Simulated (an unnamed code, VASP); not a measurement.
# NbCd3: VASP beside the unnamed code

```
Nb Cd
1.0
     4.12758    0.02978    0.01517
     0.02978    4.21665    0.08258
     0.01517    0.08258    4.20259
Nb Cd
1 3
Direct
  0.98618 0.04030 0.98392
  0.02222 0.53952 0.50314
  0.46283 0.01069 0.47843
  0.53587 0.53736 0.94700
```

Change from the starting cell: kmesh displaced: [6, 6, 6] Gamma-centred.

Alike in both runs: task single point; functional PBE; k mesh 6 × 6 × 6; occupations gaussian, width 0.1 eV; no spin polarisation.

|  | VASP | unnamed code |
| --- | --- | --- |
| version | VASP 6.6.1 | unnamed code |
| potentials or method | VASP PAW PBE potentials, release 64 (Nb_sv, Cd) | scalar-relativistic, plane waves, PAW |
| plane-wave cutoff (eV) | 520 | 420 |
| valence electrons in the cell | 49 | 73 |

|  | VASP | unnamed code | unnamed code less VASP |
| --- | --- | --- | --- |
| gap on the k mesh at the Fermi level (eV) | none | none | - |
| pressure (GPa) | 13.8 | 13.1 | -0.68 |
| largest component of the traceless stress (GPa) | 3.98 | 3.90 | -0.075 |
| rms of the force components (eV/Å) | 0.789 | 0.768 | -0.0212 |

Atom by atom the forces differ by 0.022 eV/Å (rms over components). A gap of «none» marks a metal or a gap that the smearing closes. The two sets of potentials don't hold the same shells in valence.

Caveats: forces of over 1 eV/Å show positions far from the minimum, so gaps and moduli don't describe the material at rest.
